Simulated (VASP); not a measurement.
```
HgSe
1.0
    0.00000     3.10588     3.10588
    3.10588     0.00000     3.10588
    3.10588     3.10588     0.00000
Hg Se
1 1
Direct
  0.00000   0.00000   0.00000
  0.25000   0.25000   0.25000
```

The numbers are results of optB86b-vdW, VASP's PBE PAW potentials (set 64) (plane waves; VASP), not measurements. Run with 520 eV cut-off, 10×10×10 Γ-centred mesh, first-order Methfessel-Paxton smearing of 0.10 eV, potentials Hg Se.

### Question
Give the energy at these volumes per atom, relative to the lowest: 28.15, 29.04, 29.94, 30.84, 31.74 Å³.

### Answer
18.4, 4.4, 0.0, 3.6, 13.9 meV/atom. A third-order Birch-Murnaghan fit gives B0 = 47.2 GPa and B0′ = 5.0.

Measured: bulk modulus 50.0 GPa (computed value off by -5.5 %), as given by Cormac Toher et al., Physical Review Materials (2017), arXiv:1611.05714; a 6.085 Å at 293 K (computed value off by +2.1 %), as given by Cardona et al., (2009), arXiv:0908.2634. The calculation is for a static lattice, while the measured bulk modulus, a hold thermal and zero-point effects, which are part of the difference.

The compound is HgSe in the zinc blende structure. It was relaxed first, which changed the volume by +7 %.
